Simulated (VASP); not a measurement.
LuSi2: electric field gradients with PBEsol

Crystal: LuSi2.

```
Lu Si
1.0
     3.82355    0.00000    0.00000
    -1.91178    3.31129    0.00000
     0.00000    0.00000    4.12943
Lu Si
1 2
Cartesian
  0.0000 0.0000 0.0000
  0.0000 2.2075 2.0647
  1.9118 1.1038 2.0647
```

- Program: VASP 6.6.1
- Task: electric field gradients
- Functional: PBEsol
- Potentials or basis: VASP PAW PBE potentials, release 64 (Lu, Si)
- Cutoff: 520 eV
- k mesh: 13 × 13 × 10
- Occupations: fermi-dirac, width 0.05 eV
- Spin: no spin polarisation
- Dipole correction: no
- Further INCAR settings: ALGO = Normal; EDIFF = 1e-08; NBANDS = 24

```
Pressure                                : 5.4 GPa
Band gap on the k mesh                  : zero (an odd number of electrons rules out a gap without spin polarisation)
Largest electric field gradient by atom : Lu -17.9; Si +3.5 V/Å²
```

Stress tensor (GPa, compression positive):
```
12.37  0.00  0.00
 0.00 12.37  0.00
 0.00  0.00 -8.66
```

Levels at points of the mesh, in eV from the Fermi level:
```csv
k point,band 12,band 13,band 14,band 15,band 16,band 17,band 18,band 19,band 20,band 21
"(0.00, 0.00, 0.00)",-5.25,-3.38,-3.38,-3.35,-2.32,0.28,1.15,1.15,2.74,2.74
"(0.00, 0.00, 0.50)",-5.27,-5.25,-2.55,-2.55,-0.89,-0.89,0.74,0.74,1.20,2.34
```

Electric field gradients, principal values (V/Å²):
```csv
atom,least,middle,greatest (by size)
1 Lu,8.970,8.972,-17.943
2 Si,-1.728,-1.728,3.456
3 Si,-1.728,-1.728,3.456
```

It took 5.4 min on 1 thread of Intel Xeon 8259CL (shared host), peak memory 0.29 GiB.

Caveat: the cell stands under pressure; without QUAD_EFG the Cq values of the log hold for a quadrupole moment of 1 mb, not for the nuclei; the PAW data sets were made with another functional, which shifts forces and pressure a little; spin-orbit coupling is left out, which moves the levels of the heavy elements.
